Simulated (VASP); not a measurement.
# Li2Se (Fm-3m) in VASP: relaxation of the atoms with PBE

Aim: the relaxation of the atoms of Li2Se with PBE.

Program: VASP 6.6.1. These are calculated values, not measurements. Logs are shortened: lines on timing, memory, paths and dates and some standing lists are left out, and cuts for length are marked.

**1. The cell of the first run**

It takes space group Fm-3m (No. 225, cubic). The conventional cell has a = 6.006 Å, b = 6.006 Å, c = 6.006 Å, α = 90.00°, β = 90.00°, γ = 90.00°. Li (site symmetry -43m) has 4 Se at 2.60 Å and 6 Li at 3.00 Å within 3.4 Å. Se (site symmetry m-3m) has 8 Li at 2.60 Å within 3.4 Å.

**2. Relaxation of the atoms, PBE**

Contents of INCAR:

```
PREC = Accurate
ENCUT = 650
EDIFF = 1E-7
ISMEAR = -1
SIGMA = 0.01
LREAL = F
LASPH = T
NELM = 120
ALGO = Normal
ISIF = 2
LWAVE = F
LCHARG = F
GGA = PE
IBRION = 2
NSW = 100
EDIFFG = -0.015
GGA_COMPAT = F
NELMIN = 4
```

Contents of KPOINTS:

```
Automatic mesh
0
Gamma
  1 1 1
```

Contents of POSCAR:

```
Li2Se
1.0
    0.0000000000      6.0061213819      6.0061213819
    6.0061213819      0.0000000000      6.0061213819
    6.0061213819      6.0061213819      0.0000000000
Li Se
16 8
Direct
    0.3750000000      0.3750000000      0.3750000000
    0.1250000000      0.1250000000      0.1250000000
    0.3750000000      0.3750000000      0.8750000000
    0.1250000000      0.1250000000      0.6250000000
    0.3750000000      0.8750000000      0.3750000000
    0.1250000000      0.6250000000      0.1250000000
    0.3750000000      0.8750000000      0.8750000000
    0.1250000000      0.6250000000      0.6250000000
    0.8750000000      0.3750000000      0.3750000000
    0.6250000000      0.1250000000      0.1250000000
    0.8750000000      0.3750000000      0.8750000000
    0.6250000000      0.1250000000      0.6250000000
    0.8750000000      0.8750000000      0.3750000000
    0.6250000000      0.6250000000      0.1250000000
    0.8750000000      0.8750000000      0.8750000000
    0.6250000000      0.6250000000      0.6250000000
    0.0000000000      0.0000000000      0.0000000000
    0.0000000000      0.0000000000      0.5000000000
    0.0000000000      0.5000000000      0.0000000000
    0.0000000000      0.5000000000      0.5000000000
    0.5000000000      0.0000000000      0.0000000000
    0.5000000000      0.0000000000      0.5000000000
    0.5000000000      0.5000000000      0.0000000000
    0.5000000000      0.5000000000      0.5000000000
```

Potentials or basis: VASP PAW PBE potentials, release 64 (Li_sv, Se).

On the command line:

```sh
cat potpaw_PBE.64/Li_sv/POTCAR potpaw_PBE.64/Se/POTCAR > POTCAR
mpirun -np 1 vasp_gam > vasp.out
```

OUTCAR:

```text
PREC = Accurate
   ENCUT = 650
   EDIFF = 1E-7
   ISMEAR = -1
   LREAL = F
   LASPH = T
   NELM = 120
   ISIF = 2
   GGA = PE
   IBRION = 2
   NSW = 100
   EDIFFG = -0.015
   NELMIN = 4

 ion  position               nearest neighbor table
   1  0.375  0.375  0.375-  20 2.60  22 2.60  23 2.60  24 2.60
   2  0.125  0.125  0.125-  17 2.60  18 2.60  19 2.60  21 2.60
   3  0.375  0.375  0.875-  19 2.60  21 2.60  23 2.60  24 2.60
   4  0.125  0.125  0.625-  17 2.60  18 2.60  20 2.60  22 2.60
   5  0.375  0.875  0.375-  18 2.60  21 2.60  22 2.60  24 2.60
   6  0.125  0.625  0.125-  17 2.60  19 2.60  20 2.60  23 2.60
[... 8 lines left out ...]
  15  0.875  0.875  0.875-  17 2.60  18 2.60  19 2.60  21 2.60
  16  0.625  0.625  0.625-  20 2.60  22 2.60  23 2.60  24 2.60
  17  0.000  0.000  0.000-   2 2.60   4 2.60   6 2.60   7 2.60  10 2.60  11 2.60  13 2.60  15 2.60

  18  0.000  0.000  0.500-   2 2.60   4 2.60   5 2.60   8 2.60   9 2.60  12 2.60  13 2.60  15 2.60

  19  0.000  0.500  0.000-   2 2.60   3 2.60   6 2.60   8 2.60   9 2.60  11 2.60  14 2.60  15 2.60

  20  0.000  0.500  0.500-   1 2.60   4 2.60   6 2.60   8 2.60   9 2.60  11 2.60  13 2.60  16 2.60

  21  0.500  0.000  0.000-   2 2.60   3 2.60   5 2.60   7 2.60  10 2.60  12 2.60  14 2.60  15 2.60

  22  0.500  0.000  0.500-   1 2.60   4 2.60   5 2.60   7 2.60  10 2.60  12 2.60  13 2.60  16 2.60

  23  0.500  0.500  0.000-   1 2.60   3 2.60   6 2.60   7 2.60  10 2.60  11 2.60  14 2.60  16 2.60

  24  0.500  0.500  0.500-   1 2.60   3 2.60   5 2.60   8 2.60   9 2.60  12 2.60  14 2.60  16 2.60

  LATTYP: Found a face centered cubic cell.
 ALAT       =    12.0122427638

  Lattice vectors:

 A1 = (   0.0000000000,   6.0061213819,   6.0061213819)
 A2 = (   6.0061213819,   0.0000000000,   6.0061213819)
 A3 = (   6.0061213819,   6.0061213819,   0.0000000000)

Analysis of symmetry for initial positions (statically):
=====================================================================
 Subroutine PRICEL returns following result:

  LATTYP: Found a face centered cubic cell.
 ALAT       =     6.0061213819

  Lattice vectors:

 A1 = (   0.0000000000,   3.0030606909,   3.0030606909)
 A2 = (   3.0030606909,   0.0000000000,   3.0030606909)
 A3 = (   3.0030606909,   3.0030606909,   0.0000000000)

   8 primitive cells build up your supercell.

 Routine SETGRP: Setting up the symmetry group for a
 face centered cubic supercell.

 Subroutine GETGRP returns: Found 48 space group operations
 (whereof 48 operations were pure point group operations)
 out of a pool of 48 trial point group operations.

The static configuration has the point symmetry O_h .

Analysis of symmetry for dynamics (positions and initial velocities):
=====================================================================
 Subroutine PRICEL returns following result:

  LATTYP: Found a face centered cubic cell.
 ALAT       =     6.0061213819

  Lattice vectors:

 A1 = (   0.0000000000,   3.0030606909,   3.0030606909)
 A2 = (   3.0030606909,   0.0000000000,   3.0030606909)
 A3 = (   3.0030606909,   3.0030606909,   0.0000000000)

   8 primitive cells build up your supercell.

 Routine SETGRP: Setting up the symmetry group for a
 face centered cubic supercell.

 Subroutine GETGRP returns: Found 48 space group operations
 (whereof 48 operations were pure point group operations)
 out of a pool of 48 trial point group operations.

The dynamic configuration has the point symmetry O_h .

 Subroutine INISYM returns: Found 48 space group operations
 (whereof 48 operations are pure point group operations),
 and found     8 'primitive' translations

----------------------------------------------------------------------------------------

                                     Primitive cell

  volume of cell :      54.1654

  direct lattice vectors                    reciprocal lattice vectors
     0.000000000  3.003060691  3.003060691    -0.166496802  0.166496802  0.166496802
     3.003060691  0.000000000  3.003060691     0.166496802 -0.166496802  0.166496802
     3.003060691  3.003060691  0.000000000     0.166496802  0.166496802 -0.166496802

  length of vectors
     4.246969158  4.246969158  4.246969158     0.288380920  0.288380920  0.288380920

  position of ions in fractional coordinates (direct lattice)
     0.750000000  0.750000000  0.750000000
     0.250000000  0.250000000  0.250000000
     1.000000000  1.000000000  1.000000000

  ion indices of the primitive-cell ions
   primitive index   ion index
                 1           1
                 2           2
                 3          24

----------------------------------------------------------------------------------------

 KPOINTS: Automatic mesh

Automatic generation of k-mesh.
 Grid dimensions read from file:
 generate k-points for:    1    1    1

 Generating k-lattice:

  Cartesian coordinates                     Fractional coordinates (reciprocal lattice)
    -0.083248401  0.083248401  0.083248401     1.000000000  0.000000000  0.000000000
     0.083248401 -0.083248401  0.083248401     0.000000000  1.000000000  0.000000000
     0.083248401  0.083248401 -0.083248401     0.000000000  0.000000000  1.000000000

  Length of vectors
     0.144190460  0.144190460  0.144190460

  Shift w.r.t. Gamma in fractional coordinates (k-lattice)
     0.000000000  0.000000000  0.000000000

 Subroutine IBZKPT returns following result:
 ===========================================

 Found      1 irreducible k-points:

 Following reciprocal coordinates:
            Coordinates               Weight
  0.000000  0.000000  0.000000      1.000000
   k-points           NKPTS =      1   k-points in BZ     NKDIM =      1   number of bands    NBANDS=     61
   number of dos      NEDOS =    301   number of ions     NIONS =     24
   total plane-waves  NPLWV = 373248
   dimension x,y,z NGX =    72 NGY =   72 NGZ =   72
   dimension x,y,z NGXF=   144 NGYF=  144 NGZF=  144
   ions per type =              16   8
   NGX,Y,Z   is equivalent  to a cutoff of  14.09, 14.09, 14.09 a.u.
   NGXF,Y,Z  is equivalent  to a cutoff of  28.18, 28.18, 28.18 a.u.
 SYSTEM =  unknown system
   PREC   = accura    normal or accurate (medium, high low for compatibility)
   ISTART =      0    job   : 0-new  1-cont  2-samecut
   ICHARG =      2    charge: 1-file 2-atom 10-const
   ISPIN  =      1    spin polarized calculation?
   LNONCOLLINEAR =      F non collinear calculations
   LSORBIT =      F    spin-orbit coupling
   LASPH  =      T    aspherical Exc in radial PAW
   ENCUT  =  650.0 eV  47.77 Ry    6.91 a.u.  17.66 17.66 17.66*2*pi/ulx,y,z
   NELM   =    120;   NELMIN=  4; NELMDL= -5     # of ELM steps
   EDIFF  = 0.1E-06   stopping-criterion for ELM
   LREAL  =      F    real-space projection
   EDIFFG = -.1E-01   stopping-criterion for IOM
   NSW    =    100    number of steps for IOM
   IBRION =      2    ionic relax: 0-MD 1-quasi-New 2-CG
   NFREE  =      1    steps in history (QN), initial steepest desc. (CG)
   ISIF   =      2    stress and relaxation
   ISYM   =      2    0-nonsym 1-usesym 2-fastsym
   POTIM  = 0.5000    time-step for ionic-motion
   TEBEG  =    0.0;   TEEND  =   0.0 temperature during run
   PSTRESS=    0.0 pullay stress
   NELECT =      96.0000    total number of electrons
   NUPDOWN=      -1.0000    fix difference up-down
   EMIN   =  10.00;   EMAX   =-10.00  energy-range for DOS
   EFERMI =   0.00;   METHOD = LEGACY
   ISMEAR =    -1;   SIGMA  =   0.01  broadening in eV -4-tet -1-fermi 0-gaus
   EFERMI_NEDOS =   21; number of points for ismear=-14 and -15
   IALGO  =     38    algorithm
   IMIX   =      4    mixing-type and parameters
     AMIX     =   0.40;   BMIX     =  1.00
     AMIX_MAG =   1.60;   BMIX_MAG =  1.00
  volume/ion in A,a.u.               =      18.06       121.84
  Fermi-wavevector in a.u.,A,eV,Ry     =   0.990591  1.871946 13.351002  0.981271
  Thomas-Fermi vector in A             =   2.122272
   LORBIT       =      0    0 simple, 1 ext, 2 COOP (PROOUT), +10 PAW based schemes
   GGA     = PE    functional components
   LHFCALC =     F    Hartree Fock is set to
   AEXX    =    0.0000 exact exchange contribution
   IVDW    =     0    specifies the selected vdW correction
   LEPSILON=     F    determine dielectric tensor
   LRPA    =     F    only Hartree local field effects (RPA)
 conjugate gradient relaxation of ions
 non-spin polarized calculation
  energy-cutoff  :      650.00
  volume of cell :      433.32
 maximum number of plane-waves:      8181
 NGX is ok and might be reduce to    70
   NGX = 35   NGY = 35   NGZ = 35

 number of electron      95.9999934 magnetization

 Free energy of the ion-electron system (eV)
  ---------------------------------------------------
  ext. energy  EPLUGINS =         0.00000000
  ---------------------------------------------------
  free energy    TOTEN  =       -83.95962601 eV

  energy without entropy =      -83.95962601  energy(sigma->0) =      -83.95962601

 E-fermi :   1.5790     XC(G=0):  -8.1543

 val. band max:        1.2288284424   @ k =   0.0000   0.0000   0.0000
 cond. band min:       4.0920881081   @ k =   0.0000   0.0000   0.0000
 fundamental gap:      2.8632596657
 Fermi energy:         1.5790111185

 k-point     1 :       0.0000    0.0000    0.0000
  band No.  band energies     occupation
      1     -43.8381      2.00000
      2     -43.8297      2.00000
      3     -43.8297      2.00000
      4     -43.8297      2.00000
      5     -43.8260      2.00000
      6     -43.8260      2.00000
[... 52 lines left out ...]
     59       6.6878      0.00000
     60       7.0328      0.00000
 [bands above 60 left out]

------------------------ aborting loop because EDIFF is reached ----------------------------------------

  FORCE on cell =-STRESS in cart. coord.  units (eV):
  Direction    XX          YY          ZZ          XY          YZ          ZX
  --------------------------------------------------------------------------------------
  -------------------------------------------------------------------------------------
  Total        6.7832391      6.7832391      6.7832391      0.0000000      0.0000000      0.0000000
  in kB       25.0804541     25.0804541     25.0804541      0.0000000      0.0000000      0.0000000
  external PRESSURE =      25.0804541 kB  Pullay stress =       0.0000000 kB

 VOLUME and BASIS-vectors are now :
 -----------------------------------------------------------------------------
  energy-cutoff  :      650.00
  volume of cell :      433.32
      direct lattice vectors                 reciprocal lattice vectors
     0.000000000  6.006121382  6.006121382    -0.083248401  0.083248401  0.083248401
     6.006121382  0.000000000  6.006121382     0.083248401 -0.083248401  0.083248401
     6.006121382  6.006121382  0.000000000     0.083248401  0.083248401 -0.083248401

 POSITION                                       TOTAL-FORCE (eV/Angst)
 -----------------------------------------------------------------------------------
      4.50459      4.50459      4.50459        -0.000000     -0.000000      0.000000
      1.50153      1.50153      1.50153         0.000000      0.000000     -0.000000
      7.50765      7.50765      4.50459        -0.000000     -0.000000      0.000000
      4.50459      4.50459      1.50153         0.000000      0.000000     -0.000000
      7.50765      4.50459      7.50765         0.000000     -0.000000      0.000000
      4.50459      1.50153      4.50459         0.000000      0.000000     -0.000000
[... 16 lines left out ...]
      3.00306      3.00306      6.00612        -0.000000     -0.000000     -0.000000
      6.00612      6.00612      6.00612        -0.000000     -0.000000     -0.000000
 -----------------------------------------------------------------------------------
    total drift:                                0.000000      0.000000      0.000000

  FREE ENERGIE OF THE ION-ELECTRON SYSTEM (eV)
  ---------------------------------------------------
  free  energy   TOTEN  =       -83.9596260056 eV

  energy  without entropy=      -83.9596260056  energy(sigma->0) =      -83.95962601

 reached required accuracy - stopping structural energy minimisation
```

Wall time 96 s (1 thread of AMD EPYC 7R43 (Zen 3), shared host); peak memory 0.69 GiB.

What came out:

| Item | Value |
| --- | --- |
| Free energy | -83.9596 eV |
| Pressure after relaxing | 2.5 GPa |

Final structure:
```
Li Se
1.0
     0.00000    6.00612    6.00612
     6.00612    0.00000    6.00612
     6.00612    6.00612    0.00000
Li Se
16 8
Direct
  0.37500 0.37500 0.37500
  0.12500 0.12500 0.12500
  0.37500 0.37500 0.87500
  0.12500 0.12500 0.62500
  0.37500 0.87500 0.37500
  0.12500 0.62500 0.12500
  0.37500 0.87500 0.87500
  0.12500 0.62500 0.62500
  0.87500 0.37500 0.37500
  0.62500 0.12500 0.12500
  0.87500 0.37500 0.87500
  0.62500 0.12500 0.62500
  0.87500 0.87500 0.37500
  0.62500 0.62500 0.12500
  0.87500 0.87500 0.87500
  0.62500 0.62500 0.62500
  0.00000 0.00000 0.00000
  0.00000 0.00000 0.50000
  0.00000 0.50000 0.00000
  0.00000 0.50000 0.50000
  0.50000 0.00000 0.00000
  0.50000 0.00000 0.50000
  0.50000 0.50000 0.00000
  0.50000 0.50000 0.50000
```

Caveat: the k points lie up to 0.91 Å⁻¹ apart, too coarse for converged energies, forces and pressures; the relaxation stopped at its first step, so nothing moved.
